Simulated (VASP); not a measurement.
# Dynamics of ZnGaBiSe4 at finite temperature, part 2 of 3

Aim: follow ZnGaBiSe4 in time and read averages from the run. The cell is invented: it takes the structure of a Materials Project entry for ZnGa2Se4 (space group 82 there), with some of its atoms replaced by other elements, volume scaled by an estimate. It may not be a known or stable phase.

VASP 6.6.1; PBE; plane waves and PAW (Bi, Se, Ga, Zn); invented cell.

So far. Step 2 (Relax the host): The run ended after 19 ionic steps, 2.957 eV below its first step, once forces and stress met EDIFFG = -0.02.

### 3. Molecular dynamics

System of this step: ZnGaBiSe4. It takes space group I-4 (No. 82, tetragonal). Conventional cell: a = 6.152 Å, b = 6.152 Å, c = 10.964 Å, α = 90.00°, β = 90.00°, γ = 90.00°. Nearest to Bi lie 4 Se at 2.86 Å. Se has 1 Ga at 2.46 Å and 1 Zn at 2.50 Å and 1 Bi at 2.86 Å nearest. Nearest to Ga lie 4 Se at 2.46 Å. Nearest to Zn lie 4 Se at 2.50 Å. it takes the structure of a Materials Project entry for ZnGa2Se4 (space group 82 there), with some of its atoms replaced by other elements, volume scaled by an estimate. Farther neighbours and most contacts between anions are not listed.

Few k-points, a looser threshold and, at fixed cell, a modest cutoff make many steps affordable, at some cost in the accuracy of forces and more in that of pressure. The electronic smearing is set to the highest ionic temperature of the stage, and to no less than 300 K.

The input, INCAR:

```
SYSTEM = ZnGaBiSe4
PREC = Normal
ENCUT = 240
EDIFF = 1E-04
NELM = 120
ISMEAR = -1
SIGMA = 0.1206
LREAL = Auto
ALGO = VeryFast
GGA = PE
LWAVE = .FALSE.
LCHARG = .FALSE.
NCORE = 4
IBRION = 0
NSW = 250
POTIM = 2
TEBEG = 1400
TEEND = 1400
ISYM = 0
ISIF = 2
NELMIN = 4
MAXMIX = 40
NBLOCK = 1
RANDOM_SEED = 738593 0 0
NWRITE = 1
MDALGO = 1
ANDERSEN_PROB = 0
```

The input, POSCAR:

```
ZnGaBiSe4
1.0
    0.0000000000      0.0000000000     10.9643258404
    6.1515888920     -6.1515888766      0.0000000000
    6.1515888766      6.1515888920    -10.9643258404
Bi Se Ga Zn
4 16 4 4
Direct
    0.0000000000      0.0000000000      0.0000000000
    0.0000000000      0.0000000000      0.5000000000
    0.5000000000      0.5000000000      0.0000000000
    0.5000000000      0.5000000000      0.5000000000
    0.3540089494      0.7755122695      0.4963752615
    0.3540089494      0.7755122695      0.9963752614
    0.8540089494      0.2755122695      0.4963752614
    0.8540089494      0.2755122695      0.9963752615
    0.8668540425      0.9963752614      0.2244877305
    0.8668540425      0.9963752614      0.7244877305
    0.3668540425      0.4963752614      0.2244877305
    0.3668540425      0.4963752614      0.7244877305
    0.3612584266      0.2244877304      0.0036247386
    0.3612584266      0.2244877304      0.5036247386
    0.8612584266      0.7244877304      0.0036247386
    0.8612584266      0.7244877304      0.5036247386
    0.4178785816      0.0036247385      0.2755122695
    0.4178785816      0.0036247385      0.7755122695
    0.9178785816      0.5036247386      0.2755122695
    0.9178785816      0.5036247386      0.7755122695
    0.5000000000      0.2500000000      0.2500000000
    0.5000000000      0.2500000000      0.7500000000
    0.0000000000      0.7500000000      0.2500000000
    0.0000000000      0.7500000000      0.7500000000
    0.5000000000      0.0000000000      0.0000000000
    0.5000000000      0.0000000000      0.5000000000
    0.0000000000      0.5000000000      0.0000000000
    0.0000000000      0.5000000000      0.5000000000
```

The input, KPOINTS:

```
Automatic mesh
0
Gamma
1 1 1
0 0 0
```

Potentials, in the order of the species: Bi, Se, Ga and Zn (PBE family, release 64).

On the command line:

```sh
> mpirun -np 4 vasp_gam
```

The log of the run:

```text
[banner, memory and clock lines left out]
running    4 mpi-ranks, on    1 nodes
 distrk:  each k-point on    4 cores,    1 groups
 distr:  one band on    4 cores,    1 groups

 POSCAR found type information on POSCAR BiSeGaZn
 POSCAR found :  4 types and      28 ions
 LDA part: xc-table for (Slater+PW92), standard interpolation
 POSCAR, INCAR and KPOINTS ok, starting setup
 FFT: planning ... GRIDC
 FFT: planning ... GRID_SOFT
 FFT: planning ... GRID
 WAVECAR not read
 prediction of wavefunctions initialized - no I/O
 entering main loop
       N       E                     dE             d eps       ncg     rms          rms(c)
RMM:   1     0.877098472662E+03    0.87710E+03   -0.49259E+04   105   0.841E+02
RMM:   2     0.332008871066E+03   -0.54509E+03   -0.12011E+04   105   0.220E+02
RMM:   3     0.936356862671E+02   -0.23837E+03   -0.34934E+03   105   0.108E+02
RMM:   4    -0.178179041203E+02   -0.11145E+03   -0.11558E+03   105   0.660E+01
RMM:   5    -0.649132257464E+02   -0.47095E+02   -0.40969E+02   105   0.376E+01
RMM:   6    -0.880720065095E+02   -0.23159E+02   -0.18921E+02   105   0.235E+01
RMM:   7    -0.978401646572E+02   -0.97682E+01   -0.85221E+01   105   0.154E+01
RMM:   8    -0.101730136004E+03   -0.38900E+01   -0.36942E+01   105   0.970E+00
RMM:   9    -0.104652377523E+03   -0.29222E+01   -0.28492E+01   240   0.636E+00
RMM:  10    -0.104943281048E+03   -0.29090E+00   -0.35359E+00   254   0.214E+00
RMM:  11    -0.104971518515E+03   -0.28237E-01   -0.30202E-01   272   0.704E-01
RMM:  12    -0.104974705044E+03   -0.31865E-02   -0.36503E-02   245   0.222E-01    0.161E+01
RMM:  13    -0.996811018040E+02    0.52936E+01   -0.15869E+01   378   0.836E+00    0.104E+01
RMM:  14    -0.994085535861E+02    0.27255E+00   -0.22908E+00   325   0.285E+00    0.462E+00
RMM:  15    -0.993847356868E+02    0.23818E-01   -0.19463E-01   235   0.103E+00    0.108E+00
RMM:  16    -0.993939822362E+02   -0.92465E-02   -0.37838E-02   230   0.492E-01    0.313E-01
RMM:  17    -0.993963697169E+02   -0.23875E-02   -0.93662E-03   220   0.200E-01    0.135E-01
RMM:  18    -0.993970657115E+02   -0.69599E-03   -0.29500E-03   225   0.109E-01    0.315E-02
RMM:  19    -0.993972157867E+02   -0.15008E-03   -0.98383E-04   181   0.556E-02    0.332E-02
RMM:  20    -0.993972356498E+02   -0.19863E-04   -0.29663E-04   130   0.339E-02
      1 T=  1400. E= -.94511764E+02 F= -.99397236E+02 E0= -.99393095E+02  EK= 0.48855E+01 SP= 0.00E+00 SK= 0.00E+00
 bond charge predicted
       N       E                     dE             d eps       ncg     rms          rms(c)
RMM:   1    -0.993525841467E+02    0.44632E-01   -0.44665E+00   211   0.541E+00    0.370E-01
RMM:   2    -0.993744157960E+02   -0.21832E-01   -0.28007E-01   212   0.147E+00    0.187E-01
RMM:   3    -0.993788976453E+02   -0.44818E-02   -0.50294E-02   218   0.545E-01    0.164E-01
RMM:   4    -0.993792578931E+02   -0.36025E-03   -0.99428E-03   229   0.226E-01    0.140E-01
RMM:   5    -0.993787080576E+02    0.54984E-03   -0.51671E-03   212   0.148E-01    0.500E-02
RMM:   6    -0.993788061603E+02   -0.98103E-04   -0.91792E-04   180   0.659E-02
      2 T=  1395. E= -.94511638E+02 F= -.99378806E+02 E0= -.99374543E+02  EK= 0.48672E+01 SP= 0.00E+00 SK= 0.00E+00
[... from here on, the cycles between the ionic steps are left out ...]
      5 T=  1319. E= -.94511550E+02 F= -.99115788E+02 E0= -.99111024E+02  EK= 0.46042E+01 SP= 0.00E+00 SK= 0.00E+00
      9 T=  1099. E= -.94510394E+02 F= -.98345882E+02 E0= -.98339548E+02  EK= 0.38355E+01 SP= 0.00E+00 SK= 0.00E+00
     13 T=   833. E= -.94508463E+02 F= -.97414101E+02 E0= -.97405516E+02  EK= 0.29056E+01 SP= 0.00E+00 SK= 0.00E+00
     17 T=   660. E= -.94507549E+02 F= -.96810693E+02 E0= -.96800008E+02  EK= 0.23031E+01 SP= 0.00E+00 SK= 0.00E+00
     21 T=   636. E= -.94508817E+02 F= -.96728530E+02 E0= -.96716597E+02  EK= 0.22197E+01 SP= 0.00E+00 SK= 0.00E+00
     25 T=   692. E= -.94510058E+02 F= -.96926661E+02 E0= -.96914190E+02  EK= 0.24166E+01 SP= 0.00E+00 SK= 0.00E+00
     29 T=   739. E= -.94510357E+02 F= -.97089868E+02 E0= -.97076794E+02  EK= 0.25795E+01 SP= 0.00E+00 SK= 0.00E+00
     33 T=   738. E= -.94509760E+02 F= -.97085809E+02 E0= -.97071543E+02  EK= 0.25760E+01 SP= 0.00E+00 SK= 0.00E+00
     37 T=   706. E= -.94509240E+02 F= -.96973008E+02 E0= -.96957025E+02  EK= 0.24638E+01 SP= 0.00E+00 SK= 0.00E+00
     41 T=   669. E= -.94508962E+02 F= -.96842073E+02 E0= -.96824189E+02  EK= 0.23331E+01 SP= 0.00E+00 SK= 0.00E+00
     45 T=   637. E= -.94509030E+02 F= -.96732839E+02 E0= -.96713066E+02  EK= 0.22238E+01 SP= 0.00E+00 SK= 0.00E+00
     49 T=   615. E= -.94508957E+02 F= -.96654640E+02 E0= -.96633079E+02  EK= 0.21457E+01 SP= 0.00E+00 SK= 0.00E+00
     53 T=   604. E= -.94508992E+02 F= -.96618049E+02 E0= -.96595211E+02  EK= 0.21091E+01 SP= 0.00E+00 SK= 0.00E+00
     57 T=   610. E= -.94509086E+02 F= -.96638862E+02 E0= -.96615737E+02  EK= 0.21298E+01 SP= 0.00E+00 SK= 0.00E+00
     61 T=   631. E= -.94509256E+02 F= -.96710144E+02 E0= -.96687793E+02  EK= 0.22009E+01 SP= 0.00E+00 SK= 0.00E+00
     65 T=   654. E= -.94509539E+02 F= -.96793093E+02 E0= -.96772128E+02  EK= 0.22836E+01 SP= 0.00E+00 SK= 0.00E+00
     69 T=   668. E= -.94509789E+02 F= -.96840107E+02 E0= -.96820502E+02  EK= 0.23303E+01 SP= 0.00E+00 SK= 0.00E+00
     73 T=   663. E= -.94509725E+02 F= -.96823716E+02 E0= -.96804887E+02  EK= 0.23140E+01 SP= 0.00E+00 SK= 0.00E+00
     77 T=   643. E= -.94509926E+02 F= -.96754661E+02 E0= -.96735814E+02  EK= 0.22447E+01 SP= 0.00E+00 SK= 0.00E+00
     81 T=   613. E= -.94509972E+02 F= -.96649672E+02 E0= -.96630113E+02  EK= 0.21397E+01 SP= 0.00E+00 SK= 0.00E+00
     85 T=   578. E= -.94510064E+02 F= -.96527578E+02 E0= -.96506904E+02  EK= 0.20175E+01 SP= 0.00E+00 SK= 0.00E+00
     89 T=   553. E= -.94509878E+02 F= -.96438574E+02 E0= -.96416914E+02  EK= 0.19287E+01 SP= 0.00E+00 SK= 0.00E+00
     93 T=   553. E= -.94510130E+02 F= -.96440688E+02 E0= -.96418407E+02  EK= 0.19306E+01 SP= 0.00E+00 SK= 0.00E+00
     97 T=   581. E= -.94510584E+02 F= -.96537664E+02 E0= -.96515075E+02  EK= 0.20271E+01 SP= 0.00E+00 SK= 0.00E+00
    101 T=   621. E= -.94510870E+02 F= -.96677074E+02 E0= -.96654120E+02  EK= 0.21662E+01 SP= 0.00E+00 SK= 0.00E+00
    105 T=   658. E= -.94510895E+02 F= -.96807800E+02 E0= -.96784062E+02  EK= 0.22969E+01 SP= 0.00E+00 SK= 0.00E+00
    109 T=   691. E= -.94511006E+02 F= -.96922523E+02 E0= -.96897293E+02  EK= 0.24115E+01 SP= 0.00E+00 SK= 0.00E+00
    113 T=   719. E= -.94511024E+02 F= -.97020816E+02 E0= -.96993204E+02  EK= 0.25098E+01 SP= 0.00E+00 SK= 0.00E+00
    117 T=   736. E= -.94510926E+02 F= -.97078250E+02 E0= -.97047396E+02  EK= 0.25673E+01 SP= 0.00E+00 SK= 0.00E+00
    121 T=   732. E= -.94510894E+02 F= -.97066418E+02 E0= -.97031613E+02  EK= 0.25555E+01 SP= 0.00E+00 SK= 0.00E+00
    125 T=   709. E= -.94510538E+02 F= -.96984609E+02 E0= -.96945528E+02  EK= 0.24741E+01 SP= 0.00E+00 SK= 0.00E+00
    129 T=   670. E= -.94510351E+02 F= -.96850158E+02 E0= -.96807116E+02  EK= 0.23398E+01 SP= 0.00E+00 SK= 0.00E+00
    133 T=   620. E= -.94510242E+02 F= -.96672792E+02 E0= -.96626809E+02  EK= 0.21625E+01 SP= 0.00E+00 SK= 0.00E+00
    137 T=   566. E= -.94510009E+02 F= -.96485608E+02 E0= -.96438440E+02  EK= 0.19756E+01 SP= 0.00E+00 SK= 0.00E+00
    141 T=   528. E= -.94509721E+02 F= -.96353518E+02 E0= -.96307408E+02  EK= 0.18438E+01 SP= 0.00E+00 SK= 0.00E+00
    145 T=   530. E= -.94509579E+02 F= -.96360741E+02 E0= -.96317901E+02  EK= 0.18512E+01 SP= 0.00E+00 SK= 0.00E+00
    149 T=   574. E= -.94510020E+02 F= -.96514992E+02 E0= -.96476839E+02  EK= 0.20050E+01 SP= 0.00E+00 SK= 0.00E+00
    153 T=   636. E= -.94510446E+02 F= -.96729174E+02 E0= -.96695897E+02  EK= 0.22187E+01 SP= 0.00E+00 SK= 0.00E+00
    157 T=   684. E= -.94510641E+02 F= -.96898340E+02 E0= -.96868805E+02  EK= 0.23877E+01 SP= 0.00E+00 SK= 0.00E+00
    161 T=   703. E= -.94510761E+02 F= -.96964496E+02 E0= -.96937091E+02  EK= 0.24537E+01 SP= 0.00E+00 SK= 0.00E+00
    165 T=   692. E= -.94510601E+02 F= -.96925013E+02 E0= -.96898269E+02  EK= 0.24144E+01 SP= 0.00E+00 SK= 0.00E+00
    169 T=   662. E= -.94510455E+02 F= -.96821657E+02 E0= -.96794658E+02  EK= 0.23112E+01 SP= 0.00E+00 SK= 0.00E+00
    173 T=   640. E= -.94510071E+02 F= -.96743629E+02 E0= -.96716139E+02  EK= 0.22336E+01 SP= 0.00E+00 SK= 0.00E+00
    177 T=   648. E= -.94510199E+02 F= -.96770958E+02 E0= -.96743222E+02  EK= 0.22608E+01 SP= 0.00E+00 SK= 0.00E+00
    181 T=   676. E= -.94510668E+02 F= -.96869409E+02 E0= -.96841903E+02  EK= 0.23587E+01 SP= 0.00E+00 SK= 0.00E+00
    185 T=   698. E= -.94510751E+02 F= -.96945107E+02 E0= -.96918085E+02  EK= 0.24344E+01 SP= 0.00E+00 SK= 0.00E+00
    189 T=   707. E= -.94510439E+02 F= -.96976317E+02 E0= -.96949819E+02  EK= 0.24659E+01 SP= 0.00E+00 SK= 0.00E+00
    193 T=   716. E= -.94510557E+02 F= -.97010926E+02 E0= -.96984924E+02  EK= 0.25004E+01 SP= 0.00E+00 SK= 0.00E+00
    197 T=   738. E= -.94510651E+02 F= -.97087144E+02 E0= -.97061577E+02  EK= 0.25765E+01 SP= 0.00E+00 SK= 0.00E+00
    201 T=   769. E= -.94510962E+02 F= -.97194024E+02 E0= -.97168876E+02  EK= 0.26831E+01 SP= 0.00E+00 SK= 0.00E+00
    205 T=   799. E= -.94511388E+02 F= -.97298899E+02 E0= -.97274156E+02  EK= 0.27875E+01 SP= 0.00E+00 SK= 0.00E+00
    209 T=   822. E= -.94511259E+02 F= -.97379599E+02 E0= -.97355294E+02  EK= 0.28683E+01 SP= 0.00E+00 SK= 0.00E+00
    213 T=   834. E= -.94511395E+02 F= -.97420770E+02 E0= -.97397066E+02  EK= 0.29094E+01 SP= 0.00E+00 SK= 0.00E+00
    217 T=   828. E= -.94511890E+02 F= -.97400255E+02 E0= -.97377388E+02  EK= 0.28884E+01 SP= 0.00E+00 SK= 0.00E+00
    221 T=   800. E= -.94511857E+02 F= -.97304402E+02 E0= -.97282645E+02  EK= 0.27925E+01 SP= 0.00E+00 SK= 0.00E+00
    225 T=   758. E= -.94511665E+02 F= -.97155665E+02 E0= -.97135144E+02  EK= 0.26440E+01 SP= 0.00E+00 SK= 0.00E+00
    229 T=   717. E= -.94511478E+02 F= -.97013224E+02 E0= -.96993772E+02  EK= 0.25017E+01 SP= 0.00E+00 SK= 0.00E+00
    233 T=   698. E= -.94511570E+02 F= -.96946888E+02 E0= -.96928132E+02  EK= 0.24353E+01 SP= 0.00E+00 SK= 0.00E+00
    237 T=   710. E= -.94511862E+02 F= -.96988951E+02 E0= -.96970347E+02  EK= 0.24771E+01 SP= 0.00E+00 SK= 0.00E+00
    241 T=   747. E= -.94512103E+02 F= -.97117845E+02 E0= -.97098895E+02  EK= 0.26057E+01 SP= 0.00E+00 SK= 0.00E+00
    245 T=   791. E= -.94512272E+02 F= -.97272345E+02 E0= -.97252678E+02  EK= 0.27601E+01 SP= 0.00E+00 SK= 0.00E+00
    249 T=   823. E= -.94512487E+02 F= -.97386441E+02 E0= -.97365897E+02  EK= 0.28740E+01 SP= 0.00E+00 SK= 0.00E+00
Information: wavefunction orthogonal band  102  0.8970
 bond charge predicted
 prediction of wavefunctions
       N       E                     dE             d eps       ncg     rms          rms(c)
RMM:   1    -0.974037178074E+02   -0.17284E-01   -0.11319E-02   239   0.144E-01    0.254E-02
RMM:   2    -0.974038839350E+02   -0.16613E-03   -0.16238E-03   201   0.685E-02    0.184E-02
RMM:   3    -0.974039022692E+02   -0.18334E-04   -0.20635E-04   133   0.281E-02    0.144E-02
RMM:   4    -0.974039075703E+02   -0.53011E-05   -0.61123E-05   117   0.153E-02
    250 T=   829. E= -.94512407E+02 F= -.97403908E+02 E0= -.97383156E+02  EK= 0.28915E+01 SP= 0.00E+00 SK= 0.00E+00
 bond charge predicted
 prediction of wavefunctions
 wavefunctions rotated
```

It took 5.6 min on 4 MPI ranks of Intel Xeon 6975P-C (Granite Rapids), shared host; peak memory 0.7 GiB; 21 min of CPU time.

(Continued in part 3 of 3.)

[Lines on the potential files, build, host, timing and source positions are cut from VASP's logs without a mark.]

[Logs are printed without paths, hosts, clocks, repeated set-up lines and the standing remarks that a program may print on its own settings, such as how far it seeks lower states.]

[Hosts, paths, dates, database ids (printed as entryN), source tags and the programs' standing remarks are cut or masked in the printed files.]

[Runs that stopped without an error message from VASP are left out.]
